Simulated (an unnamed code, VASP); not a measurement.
**InPt3C: VASP beside the unnamed code**

One calculation is typed for both programs; each brings its own data sets. How far apart do they land? The cell is taken from a series of runs on this material, whose earlier steps may have relaxed, scaled, displaced or heated it; both programs get it as it stands.

Method: plane waves, with VASP 6.6.1 beside it; PBEsol, in the unnamed code.

### 1. Starting point

Symmetry: Cmme, No. 67, orthorhombic system. The conventional cell has a = 8.396 Å, b = 8.396 Å, c = 4.198 Å, α = 90.00°, β = 90.00°, γ = 90.00°. Nearest to In lie 12 Pt at 2.94 to 3.00 Å. Nearest to Pt lie 2 C at 2.10 Å and 4 In at 2.97 Å and 8 Pt at 2.97 Å. Nearest to Pt lie 2 C at 2.10 Å and 8 Pt at 2.94 to 3.00 Å and 4 In at 2.94 to 3.00 Å. Nearest to Pt lie 2 C at 2.10 Å and 8 Pt at 2.94 to 3.00 Å and 4 In at 2.97 Å. C has 6 Pt at 2.10 Å nearest. Farther neighbours are not listed.

### 2. VASP: single point, PBEsol, pair 1

With cell and atoms fixed, the geometry can't cause a difference; cores, projectors, grids and the points listed under the comparison can.

Lines of VASP's logs that name or quote its potential files are left out.

INCAR

```
SYSTEM = InPt3C
PREC = Accurate
ENCUT = 600
EDIFF = 1E-06
NELM = 120
ISMEAR = 1
SIGMA = 0.2
LREAL = .FALSE.
ALGO = Normal
GGA = PS
NBANDS = 58
LASPH = .TRUE.
LORBIT = 11
LWAVE = .FALSE.
LCHARG = .FALSE.
ISIF = 2
GGA_COMPAT = .FALSE.
KPAR = 2
```

POSCAR

```
InPt3C
1.0
   -4.1977651068      0.0000000000      0.0000000000
    0.0000000000     -4.1977651068     -4.1977651068
    0.0000000000     -4.1977651068      4.1977651068
In Pt C
2 6 2
Direct
    0.0000000000      0.5000000000      0.5000000000
    0.0000000000      0.0000000000      0.0000000000
    0.5000000000      0.7500000000      0.2500000000
    0.5000000000      0.2500000000      0.7500000000
    0.5095288800      0.7500000000      0.7500000000
    0.4904711200      0.2500000000      0.2500000000
    0.0000000000      0.0000000000      0.5000000000
    0.0000000000      0.5000000000      0.0000000000
    0.5000000000      0.0000000000      0.5000000000
    0.5000000000      0.5000000000      0.0000000000
```

KPOINTS

```
Automatic mesh
0
Gamma
8 6 6
0 0 0
```

PAW data sets: In_d, Pt and C (PBE family, release 64).

The run is started by

```bash
$ mpirun -np 2 vasp_std
```

Numbers of over 12 decimals in the logs are rounded to 6 here.

Log:

```text
[banner, memory and clock lines left out]
running    2 mpi-ranks, on    1 nodes
 distrk:  each k-point on    1 cores,    2 groups
 distr:  one band on    1 cores,    1 groups

 POSCAR found type information on POSCAR InPtC
 POSCAR found :  3 types and      10 ions
|                                                                             |
|               ----> ADVICE to this user running VASP <----                  |
|                                                                             |
|     You enforced a specific xc type in the INCAR file but a different       |
|     [... a line on the potential file left out ...]
|     I HOPE YOU KNOW WHAT YOU ARE DOING!                                     |
|                                                                             |

 LDA part: xc-table for (Slater+PW92), standard interpolation
 POSCAR, INCAR and KPOINTS ok, starting setup
 FFT: planning ... GRIDC
 FFT: planning ... GRID_SOFT
 FFT: planning ... GRID
 WAVECAR not read
 entering main loop
       N       E                     dE             d eps       ncg     rms          rms(c)
DAV:   1     0.109289543026E+04    0.10929E+04   -0.46661E+04  7588   0.215E+03
DAV:   2     0.101295258772E+03   -0.99160E+03   -0.94251E+03  7916   0.560E+02
DAV:   3    -0.548110635989E+02   -0.15611E+03   -0.14157E+03  8150   0.191E+02
DAV:   4    -0.685372011945E+02   -0.13726E+02   -0.13011E+02 10328   0.549E+01
DAV:   5    -0.690536434681E+02   -0.51644E+00   -0.51226E+00  9800   0.103E+01    0.402E+01
DAV:   6    -0.650647670414E+02    0.39889E+01   -0.16870E+01  9698   0.211E+01    0.182E+01
DAV:   7    -0.648040467370E+02    0.26072E+00   -0.20915E+00  9182   0.844E+00    0.104E+01
DAV:   8    -0.647511448189E+02    0.52902E-01   -0.32520E-01 10664   0.300E+00    0.133E+00
DAV:   9    -0.647321711377E+02    0.18974E-01   -0.87237E-02  9588   0.201E+00    0.726E-01
DAV:  10    -0.647309030322E+02    0.12681E-02   -0.27189E-02  9472   0.107E+00    0.381E-01
DAV:  11    -0.647299970483E+02    0.90598E-03   -0.22889E-03  9882   0.310E-01    0.156E-01
DAV:  12    -0.647298930278E+02    0.10402E-03   -0.97615E-04  9276   0.131E-01    0.425E-02
DAV:  13    -0.647298899776E+02    0.30502E-05   -0.67799E-05 10044   0.611E-02    0.131E-02
DAV:  14    -0.647298895866E+02    0.39107E-06   -0.42440E-06  7170   0.148E-02
   1 F= -.64729890E+02 E0= -.64728995E+02  d E =-.268391E-02
```

OUTCAR, selected parts (step 2):

```text
ion  position               nearest neighbor table
   1  0.000  0.500  0.500-   5 2.94   6 2.94   3 2.97   4 2.97   7 2.97   8 2.97   8 2.97   7 2.97
                             3 2.97   4 2.97   5 3.00   6 3.00
   2  0.000  0.000  0.000-   5 2.94   6 2.94   3 2.97   4 2.97   7 2.97   8 2.97   7 2.97   8 2.97
                             3 2.97   4 2.97   5 3.00   6 3.00
   3  0.500  0.750  0.250-   9 2.10  10 2.10   7 2.97   8 2.97   1 2.97   2 2.97   1 2.97   2 2.97
                             7 2.97   8 2.97   5 2.97   6 2.97   5 2.97   6 2.97
   4  0.500  0.250  0.750-   9 2.10  10 2.10   7 2.97   8 2.97   1 2.97   2 2.97   1 2.97   2 2.97
                             7 2.97   8 2.97   5 2.97   6 2.97   6 2.97   5 2.97
   5  0.510  0.750  0.750-   9 2.10  10 2.10   7 2.94   8 2.94   1 2.94   2 2.94   3 2.97   4 2.97
                             3 2.97   4 2.97   1 3.00   2 3.00   7 3.00   8 3.00
   6  0.490  0.250  0.250-   9 2.10  10 2.10   7 2.94   8 2.94   1 2.94   2 2.94   3 2.97   4 2.97
                             4 2.97   3 2.97   7 3.00   8 3.00   1 3.00   2 3.00
   7  0.000  0.000  0.500-   9 2.10   9 2.10   5 2.94   6 2.94   1 2.97   2 2.97   3 2.97   2 2.97
                             1 2.97   3 2.97   4 2.97   4 2.97   6 3.00   5 3.00
   8  0.000  0.500  0.000-  10 2.10  10 2.10   5 2.94   6 2.94   1 2.97   2 2.97   3 2.97   1 2.97
                             2 2.97   3 2.97   4 2.97   4 2.97   6 3.00   5 3.00
   9  0.500  0.000  0.500-   3 2.10   4 2.10   7 2.10   7 2.10   5 2.10   6 2.10
  10  0.500  0.500  0.000-   3 2.10   4 2.10   8 2.10   8 2.10   5 2.10   6 2.10

  LATTYP: Found a simple tetragonal cell.
 ALAT       =     5.9365363457
 C/A-ratio  =     0.7071067812

 Subroutine GETGRP returns: Found  8 space group operations
 (whereof  4 operations were pure point group operations)

The static configuration has the point symmetry C_2h.
 The point group associated with its full space group is D_2h.

 Found     65 irreducible k-points:

   k-points           NKPTS =     65   k-points in BZ     NKDIM =     65   number of bands    NBANDS=     58

   dimension x,y,z NGX =    36 NGY =   48 NGZ =   48
   dimension x,y,z NGXF=    72 NGYF=   96 NGZF=   96

   ENCUT  =  600.0 eV  44.10 Ry    6.64 a.u.   8.38 11.86 11.86*2*pi/ulx,y,z

   NELECT =      94.0000    total number of electrons

 k-points in reciprocal lattice and weights: Automatic mesh
   0.00000000  0.00000000  0.00000000       0.003
   0.12500000  0.00000000  0.00000000       0.007
   0.25000000  0.00000000  0.00000000       0.007
   0.37500000  0.00000000  0.00000000       0.007
   0.50000000  0.00000000  0.00000000       0.003
   0.00000000  0.16666667  0.00000000       0.014
   0.12500000  0.16666667  0.00000000       0.028
   0.25000000  0.16666667  0.00000000       0.028
   0.37500000  0.16666667  0.00000000       0.028
[...]
0.37500000  0.50000000  0.50000000       0.007
   0.50000000  0.50000000  0.50000000       0.003

 average (electrostatic) potential at core
       1 -90.8763       2 -90.8763       3 -63.4383       4 -63.4383       5 -63.4486
       6 -63.4486       7 -63.4430       8 -63.4430       9 -45.9214      10 -45.9214

 E-fermi :  10.7235

 k-point     1 :       0.0000    0.0000    0.0000
  band No.  band energies     occupation
    ...
     44       9.7920      2.00000
     45       9.7965      2.00000
     46       9.8021      2.00000
     47      10.2683      2.00593
     48      10.2692      2.00604
     49      11.6653     -0.00000
     50      12.1908     -0.00000
     51      12.1957     -0.00000
     52      12.2138     -0.00000
     53      12.9178     -0.00000
    ...

 k-point     2 :       0.1250    0.0000    0.0000
  band No.  band energies     occupation
    ...
     44       9.7967      2.00000
     45       9.8849      2.00000
     46       9.8961      2.00000
     47      10.2438      2.00360
     48      10.2449      2.00369
     49      11.2537     -0.00115
     50      11.7731     -0.00000
     51      12.4836     -0.00000
     52      12.4897     -0.00000
     53      13.6303     -0.00000
    ...

 k-point     3 :       0.2500    0.0000    0.0000
  band No.  band energies     occupation
    ...
     44       9.7972      2.00000
     45      10.1238      2.00019
     46      10.1292      2.00022
     47      10.1378      2.00028
     48      10.1383      2.00028
     49      11.2700     -0.00077
     50      11.7583     -0.00000
     51      13.2279     -0.00000
     52      13.2326     -0.00000
     53      13.2464     -0.00000
    ...

  Total        0.2244229      0.2317371      0.0550425      0.0000000      0.0000000      0.0000000
  in kB        2.4304878      2.5096994      0.5961067      0.0000000      0.0000000      0.0000000
  external PRESSURE =       1.8454313 kB  Pullay stress =       0.0000000 kB

  energy-cutoff  :      600.00
  volume of cell :      147.94
      direct lattice vectors                 reciprocal lattice vectors
    -4.197765107  0.000000000  0.000000000    -0.238222000  0.000000000  0.000000000
     0.000000000 -4.197765107 -4.197765107     0.000000000 -0.119111000 -0.119111000
     0.000000000 -4.197765107  4.197765107     0.000000000 -0.119111000  0.119111000

 POSITION                                       TOTAL-FORCE (eV/Angst)
 -----------------------------------------------------------------------------------
      0.00000     -4.19777      0.00000         0.000000      0.000000      0.000000
      0.00000      0.00000      0.00000         0.000000      0.000000      0.000000
     -2.09888     -4.19777     -2.09888        -0.000000     -0.000000      0.000000
     -2.09888     -4.19777      2.09888         0.000000      0.000000      0.000000
     -2.13888     -6.29665      0.00000        -0.274864      0.000000      0.000000
     -2.05888     -2.09888      0.00000         0.274864      0.000000     -0.000000
      0.00000     -2.09888      2.09888         0.000000      0.000000      0.000000
      0.00000     -2.09888     -2.09888         0.000000      0.000000      0.000000
     -2.09888     -2.09888      2.09888         0.000000      0.000000      0.000000
     -2.09888     -2.09888     -2.09888         0.000000     -0.000000      0.000000
 -----------------------------------------------------------------------------------
    total drift:                               -0.000000     -0.000000      0.000000

  FREE ENERGIE OF THE ION-ELECTRON SYSTEM (eV)
  ---------------------------------------------------
  free  energy   TOTEN  =       -64.7298895866 eV

  energy  without entropy=      -64.7272056729  energy(sigma->0) =      -64.72899495

 total charge
# of ion       s       p       d       tot
------------------------------------------
    1        0.749   0.659   9.914  11.322
    2        0.749   0.659   9.914  11.322
    3        0.581   0.593   8.235   9.409
    4        0.581   0.593   8.235   9.409
    5        0.582   0.594   8.234   9.409
    6        0.582   0.594   8.234   9.409
    7        0.582   0.594   8.234   9.410
    8        0.582   0.594   8.234   9.410
    9        0.836   1.485   0.000   2.321
   10        0.836   1.485   0.000   2.321
--------------------------------------------------
tot          6.658   7.851  69.234  83.743

[... 3 further parts left out ...]
```

The run ends at a pressure of 0.18 GPa, with forces up to 0.27 eV/Å.

### 3. The unnamed code: single point, PBEsol, pair 1

The unnamed code runs on its PAW soft_1 files.

The same cell, functional, mesh and smearing now go to the unnamed code, which takes its cutoff from its data sets.

input.yaml

```yaml
crystal:
  lattice:
    - [-4.1977651068, 0.0, 0.0]
    - [0.0, -4.1977651068, -4.1977651068]
    - [0.0, -4.1977651068, 4.1977651068]
  atoms:
    - { symbol: In, position: [0.0, 0.5, 0.5] }
    - { symbol: In, position: [0.0, 1.0, 1.0] }
    - { symbol: Pt, position: [0.5, 0.75, 0.25] }
    - { symbol: Pt, position: [0.5, 0.25, 0.75] }
    - { symbol: Pt, position: [0.50952888, 0.75, 0.75] }
    - { symbol: Pt, position: [0.49047112, 0.25, 0.25] }
    - { symbol: Pt, position: [1.0, 0.0, 0.5] }
    - { symbol: Pt, position: [1.0, 0.5, 0.0] }
    - { symbol: C, position: [0.5, 0.0, 0.5] }
    - { symbol: C, position: [0.5, 0.5, 0.0] }
kpoints:
  mp_grid: { grid: [8, 6, 6] }
hamiltonian:
  xc: pbesol
  pseudopotentials: { kind: paw, paw: { folder: soft_1 }, xc_functional: pbe }
scf:
  occupations: { method: methfessel_paxton, width: 0.2 }
output:
  forces: true
  stress: true
  eigenvalues: true
```

The run is started by

```bash
$ dft run input.yaml --threads 4 --pin off --max-ram 10240MiB --backend cpu --events-out ev --progress --plain --runs-dir out
```

Log:

```text
Engine: dft, aarch64-unknown-linux-gnu
Pseudopotentials: kind: paw
Pseudopotential: In, paw, valence charge 13, recommended cutoff 420 eV (normal), soft_1/In.paw
Pseudopotential: Pt, paw, valence charge 18, recommended cutoff 420 eV (normal), soft_1/Pt.paw
Pseudopotential: C, paw, valence charge 4, recommended cutoff 420 eV (normal), soft_1/C.paw
Functional definition: PBEsol
  exchange = pbesol_x
  correlation = pbesol_c
Crystal: 10 atoms, lattice volume = 147.940 Å³
Basis set: ecut = 420 eV, 2871 PW (Γ), exchange–correlation on 60×80×80 points (8 copies of the dense FFT grid, shifted against one another)
Bands: 86, of which v1, the nominal top of the filled ones, is band 71 counted from 1 (70 counted from 0)
Symmetry: 8 space group operations
Space group: Cmme (ITA 67), of the structure as read, at distance tolerance 5.3e-5 Å
k-points: 65 of 288
Non-local potential: In, projectors of the file, l = 0: 2, l = 1: 2, l = 2: 2, l = 3: 1
Non-local potential: Pt, projectors of the file, l = 0: 3, l = 1: 2, l = 2: 2, l = 3: 1
Non-local potential: C, projectors of the file, l = 0: 2, l = 1: 2, l = 2: 1
PAW form: soft (Blöchl's): semilocal exchange-correlation on the pseudo side does not see the compensation charge
PAW frozen core: In, regenerated for the run's functional, and the local potential with it (the file was generated under x = pbe(κ = 0.804, μ = 0.219515), c = pbe(β = 0.066725))
PAW frozen core: Pt, regenerated for the run's functional, and the local potential with it (the file was generated under x = pbe(κ = 0.804, μ = 0.219515), c = pbe(β = 0.066725))
PAW frozen core: C, regenerated for the run's functional, and the local potential with it (the file was generated under x = pbe(κ = 0.804, μ = 0.219515), c = pbe(β = 0.066725))
PAW one-centre angular grid: In, 590 points (default); XC on 64 Gauss nodes
PAW one-centre angular grid: Pt, 590 points (default); XC on 64 Gauss nodes
PAW one-centre angular grid: C, 110 points (default); XC on 64 Gauss nodes
Initial density: superposition of atomic densities (chi_scale 0.1, normalization cell, long waves kept (reshape's long-wave potential 0.00 eV rms))
Initial wavefunctions: pseudopotential atomic-orbital guess
Functional: x = pbesol(κ = 0.804, μ = 0.123457), c = pbesol(β = 0.046)
SCF iter   1: F=—  HF=-85859.536289 eV  |F-HF|=—  |Δ(HF+E_count)|=         —  Δρ=1.08e-1  dr2=2.18e1  ethr=3.10e-3  ⟨swp⟩=5.2  Hψ=18147  notcnv=0
preconditioner: auto → Kerker (q_TF=auto, 2.710 Å⁻¹)  [metal: Δε(μ)=0.002 eV  Ē_g=10.837 eV  σ=0.200 eV  W_gap=0.01  n_scr=46 (ndim 8)  ℏωp=29.6 eV  f_vac=0.000  D(μ)=9.21/eV (n_scr^D=104)]
SCF iter   2: F=—  HF=-85855.697712 eV  |F-HF|=—  |Δ(HF+E_count)|=    3.84e0  S|Δr|=    0.00e0  Δρ=5.37e-2  dr2=5.56e0  ethr=3.10e-3  ⟨swp⟩=2.0  Hψ=8819  notcnv=0  defer=301
SCF iter   3: F=—  HF=-85854.357968 eV  |F-HF|=—  |Δ(HF+E_count)|=    1.34e0  S|Δr|=    0.00e0  Δρ=8.53e-3  dr2=1.44e-1  ethr=3.10e-3  ⟨swp⟩=2.0  Hψ=8334  notcnv=0  defer=301
SCF iter   4: F=—  HF=-85854.325660 eV  |F-HF|=—  |Δ(HF+E_count)|=   3.23e-2  S|Δr|=    0.00e0  Δρ=1.84e-3  dr2=6.38e-3  ethr=1.02e-4  ⟨swp⟩=1.4  Hψ=6659  notcnv=0  defer=301
SCF iter   5: F=—  HF=-85854.324151 eV  |F-HF|=—  |Δ(HF+E_count)|=   1.51e-3  S|Δr|=    0.00e0  Δρ=5.76e-4  dr2=1.24e-3  ethr=4.49e-6  ⟨swp⟩=2.0  Hψ=7198  notcnv=0  defer=301
SCF iter   6: F=—  HF=-85854.323781 eV  |F-HF|=—  |Δ(HF+E_count)|=   3.69e-4  S|Δr|=    0.00e0  Δρ=1.88e-4  dr2=1.10e-4  ethr=8.75e-7  ⟨swp⟩=2.0  Hψ=7781  notcnv=0  defer=301
SCF iter   7: F=—  HF=-85854.323762 eV  |F-HF|=—  |Δ(HF+E_count)|=   1.97e-5  S|Δr|=    0.00e0  Δρ=4.24e-5  dr2=2.84e-6  ethr=7.78e-8  ⟨swp⟩=2.0  Hψ=7220  notcnv=0  defer=301
SCF iter   8: F=—  HF=-85854.323672 eV  |F-HF|=—  |Δ(HF+E_count)|=   8.94e-5  S|Δr|=    0.00e0  Δρ=6.99e-6  dr2=4.72e-8  ethr=7.04e-11  ⟨swp⟩=9.1  Hψ=25460  notcnv=0
SCF iter   9: F=-85854.323672 eV  HF=-85854.323672 eV  |F-HF|=8.15e-10  |Δ(HF+E_count)|=   7.32e-9  S|Δr|=    0.00e0  Δρ=1.49e-6  dr2=2.96e-9  ethr=3.33e-11  ⟨swp⟩=2.0  Hψ=16384  notcnv=0
SCF 1 converged in 9 iterations: F = -85854.323672 eV  dr2 = 2.96e-9
  greatest PAW one-centre occupation: 1.000 electrons in one spin orbital (limit 2), on the Pt atom at site 7 (counted from 0), in its partial waves of l = 0
SCF converged after 9 iterations
Stability not checked: this state was not tested for a lower state beside it, because cold or Methfessel-Paxton smearing, or corrected tetrahedra, fill the levels in a way that the test cannot read (fill_not_monotonic; see scf.lower_state_search)
Free energy (F): -85854.323672 eV
Harris-Foulkes:  -85854.323672 eV  (|F-HF|=8.15e-10)
Internal energy: -85854.321347 eV  (E = F + TS)
E sigma→0 (E₀):  -85854.323091 eV
Entropy (-TS):   -0.002325 eV (-0.233 meV/atom)
Fermi energy:    19.415537 eV
Step filling:    the computed levels leave a gap of 0.0011 eV = 0.0 smearing widths at the electron count; against every level under it full and every level over it empty, smearing changes F+E_penalty+E_count by -2.444 meV and its σ→0 estimate by -1.863 meV
--- Per-component energies (eV) ---
  E_band       = -984.776996
  E_kinetic    = 4202.505132
  E_local      = -11919.327565  (includes V_loc(G=0)·N_el)
  E_nonlocal   = 1951.010823
  E_hartree    = 4598.109576
  E_xc         = -1762.093377
  E_vxc        = -1919.734951  (∫ρ·V_xc dr)
  E_paw        = -64548.237590  (= ΣΔE_a)
  E_vpaw       = -2495.457464  (= ΣTr[D̂ρ^β])
  E_aug_tail   = 0.006787  (compensation charges beyond the density's cutoff)
  E_ewald      = -18378.531329
  E_core_change = 2.236195  (= ΣΔE_core)
  E_smearing   = -0.002325  (= −TS)
  E_closure    = -0.000000  (closes the sum)
  Σ components = -85854.323672   (vs F -85854.323672, Δ=0.00e0)
--- Forces (eV/Å), atoms counted from 1 ---
  atom   1  In    -0.00000000     0.00000000     0.00000000
  atom   2  In     0.00000000    -0.00000000     0.00000000
  atom   3  Pt     0.00000000     0.00000000     0.00000000
  atom   4  Pt     0.00000000     0.00000000    -0.00000000
  atom   5  Pt    -0.27387564     0.00000000     0.00000000
  atom   6  Pt     0.27387564     0.00000000     0.00000000
  atom   7  Pt     0.00000000    -0.00000000    -0.00000000
  atom   8  Pt     0.00000000    -0.00000000     0.00000000
  atom   9  C      0.00000000     0.00000000     0.00000000
  atom  10  C      0.00000000     0.00000000     0.00000000
  max |Σ_I F_I| component: 1.11e-16 eV/Å
--- Stress (GPa, compression-positive) ---
        0.057467       0.000000       0.000000
        0.000000       0.062966       0.000000
        0.000000       0.000000      -0.123945
  P = ⅓ Tr σ = -0.0012 GPa (-0.012 kbar)
--- Band table (eV; the first three rows and the last of 65) ---
  k-point 0: bands = [... 67 lower, 18.4849, 18.4891, 18.4945, 18.9556, 18.9564, 20.3647, 20.8786, 20.8833, ... 11 higher]
  k-point 1: bands = [... 67 lower, 18.4145, 18.6175, 18.6476, 18.9671, 19.1544, 20.2527, 20.4314, 21.1005, ... 11 higher]
  k-point 2: bands = [... 67 lower, 18.1979, 18.8825, 18.9875, 19.0536, 19.4979, 19.9274, 20.0117, 21.8023, ... 11 higher]
  k-point 64: bands = [... 67 lower, 17.9124, 18.9412, 18.9548, 18.9622, 18.9625, 20.3874, 20.4154, 21.5973, ... 11 higher]
```

It took 16 s on 4 threads of Arm Neoverse V1, shared host; peak memory 0.94 GiB.

In the SCF lines HF is the Harris–Foulkes energy and dr2 the Hartree energy of the density residual, in eV; the loop may stop once dr2 is under the threshold and the program's other checks hold. Hψ counts applications of the Hamiltonian.

The run ends at a pressure of 0.00 GPa, with forces up to 0.27 eV/Å.

### 4. Side by side

Known differences besides the potentials themselves: the data sets hold 142 valence electrons in the unnamed code (on its PAW soft_1 files) and 94 in VASP; the cutoff is 420 eV in the unnamed code and 600 eV in VASP; the unnamed code makes its cores anew for this functional, VASP keeps those of its PBE data sets. Total energies have different zeros and are not compared.

Compared:

```csv
quantity,unnamed code,VASP,difference
pressure (GPa),0.00,0.18,-0.19
```

Forces (eV/Å; atoms numbered as in POSCAR):

```csv
atom,"unnamed code x, y, z","VASP x, y, z"
In1,"0.000, 0.000, 0.000","0.000, 0.000, 0.000"
In2,"0.000, 0.000, 0.000","0.000, 0.000, 0.000"
Pt3,"0.000, 0.000, 0.000","0.000, 0.000, 0.000"
Pt4,"0.000, 0.000, 0.000","0.000, 0.000, 0.000"
Pt5,"-0.274, 0.000, 0.000","-0.275, 0.000, 0.000"
Pt6,"0.274, 0.000, 0.000","0.275, 0.000, 0.000"
Pt7,"0.000, 0.000, 0.000","0.000, 0.000, 0.000"
Pt8,"0.000, 0.000, 0.000","0.000, 0.000, 0.000"
C9,"0.000, 0.000, 0.000","0.000, 0.000, 0.000"
C10,"0.000, 0.000, 0.000","0.000, 0.000, 0.000"
```

The forces differ by 0.3 meV/Å r.m.s., which is 0.4 % of the r.m.s. force of 0.071 eV/Å (both taken over all components).

[end of part 1 of 2]

[Lines on the potential files, build, host, timing and source positions are cut from VASP's logs without a mark.]

[Logs are printed without paths, hosts, clocks, repeated set-up lines and the standing remarks that a program may print on its own settings, such as how far it seeks lower states.]

[Hosts, paths, dates, database ids (printed as entryN), source tags and the programs' standing remarks are cut or masked in the printed files.]

[VASP runs that did not converge can be left out without a line of their own.]
